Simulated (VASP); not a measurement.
A run of VASP 6.6.1:

The input INCAR:

```
PREC = Accurate
ENCUT = 520
EDIFF = 1E-6
ISMEAR = 0
SIGMA = 0.1
LREAL = F
LASPH = T
NELM = 150
ALGO = Fast
ISIF = 2
LWAVE = F
LCHARG = T
ISPIN = 2
MAGMOM = -2 0
LORBIT = 11
LMAXMIX = 4
GGA = PE
LELF = T
LVHAR = T
NBANDS = 21
```

File KPOINTS:

```
regular mesh
0
Gamma
  9 9 9
```

File POSCAR:

```
NiPt
1.0
    1.3535998424      0.7815012334      4.2296453483
   -1.3535998424      0.7815012334      4.2296453483
    0.0000000000     -1.5630024668      4.2296453483
Ni Pt
1 1
Direct
    0.0000000000      0.0000000000      0.0000000000
    0.5000000000      0.5000000000      0.5000000000
```

Potentials or basis: VASP PAW PBE potentials, release 64 (Ni, Pt).

Launch:

```sh
$ cat potpaw_PBE.64/Ni/POTCAR potpaw_PBE.64/Pt/POTCAR > POTCAR
$ mpirun -np 1 vasp_std > vasp.out
```

Hardware: 1 thread of Intel(R) Xeon(R) 6975P-C (Granite Rapids), on a shared host.

Task: Estimate the wall time of this run.

Result: Wall time 2.6 min on 1 thread of Intel(R) Xeon(R) 6975P-C (Granite Rapids), on a shared host, peak memory 0.3 GiB. Counts: scf iterations 15, k points 85.
